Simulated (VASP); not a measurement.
# NiI2: what each functional gives, and what it costs, part 5 of 6

Aim: the band gap of NiI2 at many levels of theory on one cell, with the cost of each. LASPH is on for some levels and off for others; the table marks which. The start is a cell from a database of measured crystal structures.

VASP 6.6.1, plane waves and PAW; the level of theory is named at each step.

So far, least gap on mesh and path (eV): step 4 (bands, level r2SCAN, k 4×4×4) 0.713; step 5 (bands, level TB-mBJ, k 4×4×4) 1.43.

The database entry behind the starting cell differs from later determinations by our own check (c about 0.7 % short), so it need not match the best structure at ambient conditions.

## 9. Starting orbitals for the hybrid with PBEsol, k 4×4×4 (run 2)

This step: PBEsol, spin-polarised from a ferromagnetic start (one magnetic atom a cell); plane waves and PAW (Ni, I) (VASP 6.6.1).

Again a semilocal start for the hybrid that follows.

The input, INCAR:

```
SYSTEM = NiI2
PREC = Accurate
ENCUT = 407
EDIFF = 1E-05
NELM = 100
ISMEAR = 0
SIGMA = 0.02
LREAL = .FALSE.
ALGO = Normal
GGA = PS
NBANDS = 19
ISPIN = 2
MAGMOM = 1 0 0
LMAXMIX = 4
LORBIT = 11
LWAVE = .TRUE.
LCHARG = .FALSE.
KPAR = 4
```

The input, POSCAR:

```
NiI2
1.0
    1.9515000000      1.1266990503      6.5566666667
   -1.9515000000      1.1266990503      6.5566666667
    0.0000000000     -2.2533981006      6.5566666667
Ni I
1 2
Direct
    0.0000000000      0.0000000000      0.0000000000
    0.2500000000      0.2500000000      0.2500000000
    0.7500000000      0.7500000000      0.7500000000
```

The input, KPOINTS:

```
Automatic mesh
0
Gamma
4 4 4
0 0 0
```

PAW data sets: Ni and I (PBE family, release 64).

Command:

```
$ mpirun -np 4 vasp_std
```

The log of the run:

```text
[... set-up lines as in an earlier step ...]
 entering main loop
       N       E                     dE             d eps       ncg     rms          rms(c)
DAV:   1     0.126043842453E+03    0.12604E+03   -0.83650E+03  1004   0.910E+02
DAV:   2     0.223765050815E+00   -0.12582E+03   -0.12067E+03  1037   0.211E+02
DAV:   3    -0.101558626875E+02   -0.10380E+02   -0.10180E+02  1316   0.672E+01
DAV:   4    -0.104300785179E+02   -0.27422E+00   -0.27381E+00  1292   0.108E+01
DAV:   5    -0.104338183920E+02   -0.37399E-02   -0.37395E-02  1241   0.122E+00    0.120E+01
DAV:   6    -0.120584615477E+02   -0.16246E+01   -0.19507E+01  1075   0.729E+01    0.209E+01
DAV:   7    -0.964445939929E+01    0.24140E+01   -0.63051E+00  1212   0.572E+01    0.388E+00
DAV:   8    -0.976255377321E+01   -0.11809E+00   -0.85369E-01  1224   0.823E+00    0.275E+00
DAV:   9    -0.971259432749E+01    0.49959E-01   -0.12754E-01  1161   0.767E+00    0.747E-01
DAV:  10    -0.971417880454E+01   -0.15845E-02   -0.16768E-02  1338   0.101E+00    0.395E-01
DAV:  11    -0.971430107449E+01   -0.12227E-03   -0.19846E-03  1153   0.667E-01    0.172E-01
DAV:  12    -0.971424785144E+01    0.53223E-04   -0.18025E-04  1323   0.130E-01    0.755E-02
DAV:  13    -0.971424528974E+01    0.25617E-05   -0.71082E-05  1170   0.127E-01
   1 F= -.97142453E+01 E0= -.97141626E+01  d E =-.165294E-03  mag=     1.8052
 writing wavefunctions
```

Wall time 59 s (4 MPI ranks of AMD EPYC 7R43, shared host); peak memory 1.5 GiB; 3.8 min of CPU time.

OUTCAR, selected parts (step 9):

```text
   ENCUT  =  407.0 eV  29.91 Ry    5.47 a.u.  11.40 11.40 11.40*2*pi/ulx,y,z

   NELECT =      24.0000    total number of electrons

 E-fermi :   4.8281

 spin component 1
 k-point     1 :       0.0000    0.0000    0.0000
  band No.  band energies     occupation
    ...
      9       4.0014      1.00000
     10       4.1806      1.00000
     11       4.1806      1.00000
     12       4.8047      0.95074
     13       4.8047      0.95074
     14       8.1750      0.00000
     15       9.2240      0.00000
     16      11.1714      0.00000
     17      11.1714      0.00000
     18      12.8932      0.00000
    ...

 k-point     2 :       0.2500    0.0000    0.0000
  band No.  band energies     occupation
    ...
      9       2.8957      1.00000
     10       3.3380      1.00000
     11       3.7375      1.00000
     12       4.2951      1.00000
     13       4.4672      1.00000
     14       8.8094      0.00000
     15      10.1961      0.00000
     16      11.4166      0.00000
     17      11.8271      0.00000
     18      12.3059      0.00000
    ...

  Total       -1.7652505     -1.7652505     -3.0168898      0.0000000      0.0000000      0.0000000
  in kB      -32.6968635    -32.6968635    -55.8803584      0.0000000      0.0000000      0.0000000
  external PRESSURE =     -40.4246951 kB  Pullay stress =       0.0000000 kB

 POSITION                                       TOTAL-FORCE (eV/Angst)
 -----------------------------------------------------------------------------------
      0.00000      0.00000      0.00000         0.000000      0.000000      0.000000
      0.00000      0.00000      4.91750         0.000000      0.000000      1.035187
      0.00000      0.00000     14.75250         0.000000     -0.000000     -1.035187
 -----------------------------------------------------------------------------------
    total drift:                               -0.000000      0.000000      0.000000

  FREE ENERGIE OF THE ION-ELECTRON SYSTEM (eV)
  ---------------------------------------------------
  free  energy   TOTEN  =        -9.7142452897 eV

  energy  without entropy=       -9.7140799954  energy(sigma->0) =       -9.71416264

[... 7 parts as in an earlier step ...]

[... 15 further parts left out ...]
```

At this level the cell is under a tension of 4.0 GPa, so at these settings it is away from equilibrium.

Numbers from this step:

```yaml
pressure: -4.042 GPa
```

Force by atom:

| atom | x (eV/Å) | y (eV/Å) | z (eV/Å) | size |
| --- | --- | --- | --- | --- |
| Ni1 | 0.00 | 0.00 | 0.00 | 0.00 |
| I2 | 0.00 | 0.00 | 1.04 | 1.04 |
| I3 | 0.00 | 0.00 | -1.04 | 1.04 |

## 10. Bands with HSE06, k 4×4×4 (run 2)

This step: HSE06, spin-polarised from a ferromagnetic start (one magnetic atom a cell); plane waves and PAW (Ni, I) (VASP 6.6.1).

The input, INCAR:

```
SYSTEM = NiI2
PREC = Accurate
ENCUT = 407
EDIFF = 1E-06
NELM = 100
ISMEAR = 0
SIGMA = 0.02
LREAL = .FALSE.
ALGO = Normal
LHFCALC = .TRUE.
AEXX = 0.25
GGA = PE
HFSCREEN = 0.2
LASPH = .TRUE.
NBANDS = 19
ISPIN = 2
MAGMOM = 1 0 0
LMAXMIX = 4
PRECFOCK = Fast
LORBIT = 11
LWAVE = .FALSE.
LCHARG = .FALSE.
KPAR = 4
```

POSCAR is that of step 9.

KPOINTS is that of step 9.

The input, KPOINTS_OPT:

```
Line mode
6
Line-mode
Reciprocal
  0.00000000   0.00000000   0.00000000 GAMMA
  0.50000000   0.00000000   0.00000000 L

  0.50000000   0.00000000   0.00000000 L
  0.50000000   0.18635271  -0.18635271 B1

  0.81364729   0.50000000   0.18635271 B
  0.50000000   0.50000000   0.50000000 Z

  0.50000000   0.50000000   0.50000000 Z
  0.00000000   0.00000000   0.00000000 GAMMA

  0.00000000   0.00000000   0.00000000 GAMMA
  0.34317635   0.00000000  -0.34317635 X

  0.65682365   0.34317635   0.00000000 Q
  0.50000000   0.50000000   0.00000000 F

  0.50000000   0.50000000   0.00000000 F
  0.65682365   0.65682365   0.18635271 P1

  0.65682365   0.65682365   0.18635271 P1
  0.50000000   0.50000000   0.50000000 Z

  0.50000000   0.00000000   0.00000000 L
  0.81364729   0.34317635   0.34317635 P
```

The run starts from files that an earlier step left in the folder.

Command:

```
$ mpirun -np 4 vasp_std
```

The log of the run:

```text
[... set-up lines as in an earlier step ...]
 entering main loop
       N       E                     dE             d eps       ncg     rms          rms(c)
DAV:   1    -0.119355302759E+02   -0.11936E+02   -0.25583E+00  1372   0.309E+01    0.528E+00
DAV:   2    -0.121917998443E+02   -0.25627E+00   -0.95186E-01  1365   0.158E+01    0.469E+00
DAV:   3    -0.121905091311E+02    0.12907E-02   -0.21777E-01  1374   0.824E+00    0.351E+00
DAV:   4    -0.121921314415E+02   -0.16223E-02   -0.62530E-02  1085   0.232E+00    0.238E+00
[...]
DAV:  10    -0.121905801130E+02    0.69955E-05   -0.69008E-06  1293   0.436E-02    0.808E-02
DAV:  11    -0.121905776495E+02    0.24636E-05   -0.33021E-06   969   0.310E-02    0.464E-02
DAV:  12    -0.121905772790E+02    0.37046E-06   -0.86677E-07   568   0.183E-02
   1 F= -.12190577E+02 E0= -.12190577E+02  d E =-.117177E-12  mag=     1.9996
 Start KPOINTS_OPT (optional k-point list driver)
k-point batch [1-13\54]
 -----------------------------------------------------------------------------
|                     _     ____    _    _    _____     _                     |
|                    | |   |  _ \  | |  | |  / ____|   | |                    |
|                    | |   | |_) | | |  | | | |  __    | |                    |
|                    |_|   |  _ <  | |  | | | | |_ |   |_|                    |
|                     _    | |_) | | |__| | | |__| |    _                     |
|                    (_)   |____/   \____/   \_____|   (_)                    |
|                                                                             |
|                                                                             |
|     internal error in CHECK_GEN_LAYOUT: G-vectors changed at ik:26 old:     |
|     1610 new: 1606                                                          |
|                                                                             |
|     If you are not a developer, you should not encounter this problem.      |
|     Please submit a bug report.                                             |
|                                                                             |
 -----------------------------------------------------------------------------

 -----------------------------------------------------------------------------
|                     _     ____    _    _    _____     _                     |
|                    | |   |  _ \  | |  | |  / ____|   | |                    |
|                    | |   | |_) | | |  | | | |  __    | |                    |
|                    |_|   |  _ <  | |  | | | | |_ |   |_|                    |
|                     _    | |_) | | |__| | | |__| |    _                     |
|                    (_)   |____/   \____/   \_____|   (_)                    |
|                                                                             |
|                                                                             |
|     internal error in CHECK_GEN_LAYOUT: G-vectors changed at ik:26 old:     |
|     1610 new: 1606                                                          |
|                                                                             |
|     If you are not a developer, you should not encounter this problem.      |
|     Please submit a bug report.                                             |
|                                                                             |
 -----------------------------------------------------------------------------

 -----------------------------------------------------------------------------
|                     _     ____    _    _    _____     _                     |
|                    | |   |  _ \  | |  | |  / ____|   | |                    |
|                    | |   | |_) | | |  | | | |  __    | |                    |
|                    |_|   |  _ <  | |  | | | | |_ |   |_|                    |
|                     _    | |_) | | |__| | | |__| |    _                     |
|                    (_)   |____/   \____/   \_____|   (_)                    |
|                                                                             |
|                                                                             |
|     internal error in CHECK_GEN_LAYOUT: G-vectors changed at ik:26 old:     |
|     1610 new: 1606                                                          |
|                                                                             |
|     If you are not a developer, you should not encounter this problem.      |
|     Please submit a bug report.                                             |
|                                                                             |
 -----------------------------------------------------------------------------

 -----------------------------------------------------------------------------
|                     _     ____    _    _    _____     _                     |
|                    | |   |  _ \  | |  | |  / ____|   | |                    |
|                    | |   | |_) | | |  | | | |  __    | |                    |
|                    |_|   |  _ <  | |  | | | | |_ |   |_|                    |
|                     _    | |_) | | |__| | | |__| |    _                     |
|                    (_)   |____/   \____/   \_____|   (_)                    |
|                                                                             |
|                                                                             |
|     internal error in CHECK_GEN_LAYOUT: G-vectors changed at ik:26 old:     |
|     1610 new: 1606                                                          |
|                                                                             |
|     If you are not a developer, you should not encounter this problem.      |
|     Please submit a bug report.                                             |
|                                                                             |
 -----------------------------------------------------------------------------

1
1
1
1
```

Run time: 24 min. Hardware: 4 MPI ranks.

The run ended with an error.

VASP's message: “internal error in CHECK_GEN_LAYOUT: G-vectors changed at ik:26 old: 1610 new: 1606”. No number of this run is used.

## 11. Bands with HSE03, k 4×4×4

This step: HSE03, spin-polarised from a ferromagnetic start (one magnetic atom a cell); plane waves and PAW (Ni, I) (VASP 6.6.1).

HSE03, as typed here, screens exact exchange more strongly than HSE06 (HFSCREEN 0.3 against 0.2).

Edit INCAR of step 10 so:

```diff
@@ -2,3 +2,3 @@
 PREC = Accurate
-ENCUT = 407
+ENCUT = 400
 EDIFF = 1E-06
@@ -12,3 +12,3 @@
 GGA = PE
-HFSCREEN = 0.2
+HFSCREEN = 0.3
 LASPH = .TRUE.
```

POSCAR is that of step 10.

KPOINTS is that of step 10.

KPOINTS_OPT is that of step 10.

Command:

```
$ mpirun -np 4 vasp_std
```

The log of the run:

```text
[... set-up lines as in an earlier step ...]
 entering main loop
       N       E                     dE             d eps       ncg     rms          rms(c)
DAV:   1    -0.114626190440E+02   -0.11463E+02   -0.24643E+00  1364   0.300E+01    0.514E+00
DAV:   2    -0.116911747411E+02   -0.22856E+00   -0.88128E-01  1373   0.154E+01    0.456E+00
DAV:   3    -0.116873927518E+02    0.37820E-02   -0.21127E-01  1377   0.792E+00    0.338E+00
DAV:   4    -0.116884520700E+02   -0.10593E-02   -0.60344E-02  1109   0.287E+00    0.226E+00
[...]
DAV:  10    -0.116871858763E+02    0.53049E-05   -0.81452E-06  1328   0.371E-02    0.741E-02
DAV:  11    -0.116871844277E+02    0.14486E-05   -0.29114E-06   975   0.354E-02    0.429E-02
DAV:  12    -0.116871845695E+02   -0.14184E-06   -0.80038E-07   560   0.144E-02
   1 F= -.11687185E+02 E0= -.11687185E+02  d E =-.524621E-28  mag=     1.9996
 Start KPOINTS_OPT (optional k-point list driver)
k-point batch [1-13\54]
 [... a notice as in an earlier step ...]

 [... a notice as in an earlier step ...]

 [... a notice as in an earlier step ...]

 [... a notice as in an earlier step ...]

1
1
1
1
```

Run time: 17 min. Hardware: 4 MPI ranks.

The run ended with an error.

VASP's message: “internal error in CHECK_GEN_LAYOUT: G-vectors changed at ik:26 old: 1564 new: 1562”. No number of this run is used.

## 12. Bands with HSE03, k 4×4×4 (run 2)

Edit INCAR of step 11 so:

```diff
@@ -2,3 +2,3 @@
 PREC = Accurate
-ENCUT = 400
+ENCUT = 407
 EDIFF = 1E-06
```

POSCAR is that of step 11.

KPOINTS is that of step 11.

KPOINTS_OPT is that of step 11.

Command:

```
$ mpirun -np 4 vasp_std
```

The log of the run:

```text
[... set-up lines as in an earlier step ...]
 entering main loop
       N       E                     dE             d eps       ncg     rms          rms(c)
DAV:   1    -0.114628339368E+02   -0.11463E+02   -0.24627E+00  1364   0.300E+01    0.514E+00
DAV:   2    -0.116913283223E+02   -0.22849E+00   -0.88159E-01  1373   0.154E+01    0.456E+00
DAV:   3    -0.116876226039E+02    0.37057E-02   -0.21187E-01  1377   0.791E+00    0.338E+00
DAV:   4    -0.116886751802E+02   -0.10526E-02   -0.60365E-02  1101   0.288E+00    0.226E+00
[...]
DAV:  10    -0.116874104505E+02    0.52282E-05   -0.81723E-06  1336   0.371E-02    0.741E-02
DAV:  11    -0.116874090080E+02    0.14424E-05   -0.29097E-06   978   0.354E-02    0.430E-02
DAV:  12    -0.116874091841E+02   -0.17605E-06   -0.80108E-07   560   0.144E-02
   1 F= -.11687409E+02 E0= -.11687409E+02  d E =-.476359E-28  mag=     1.9996
 Start KPOINTS_OPT (optional k-point list driver)
k-point batch [1-13\54]
 [... a notice as in an earlier step ...]

 [... a notice as in an earlier step ...]

 [... a notice as in an earlier step ...]

 [... a notice as in an earlier step ...]

1
1
1
1
```

Elapsed: 14 min, on 4 MPI ranks.

The run ended with an error.

VASP's message: “internal error in CHECK_GEN_LAYOUT: G-vectors changed at ik:26 old: 1610 new: 1606”. No number of this run is used.

[end of part 5 of 6]

[Lines on the potential files, build, host, timing and source positions are cut from VASP's logs without a mark.]

[Logs are printed without paths, hosts, clocks, repeated set-up lines and the standing remarks that a program may print on its own settings, such as how far it seeks lower states.]

[Hosts, paths, dates, database ids (printed as entryN), source tags and the programs' standing remarks are cut or masked in the printed files.]

[A measured line is paired with the nearest computed mode of its activity, which favours agreement.]

[In band tables of VASP the shares of atoms and orbitals are scaled to a sum of 1 inside the atoms' spheres.]
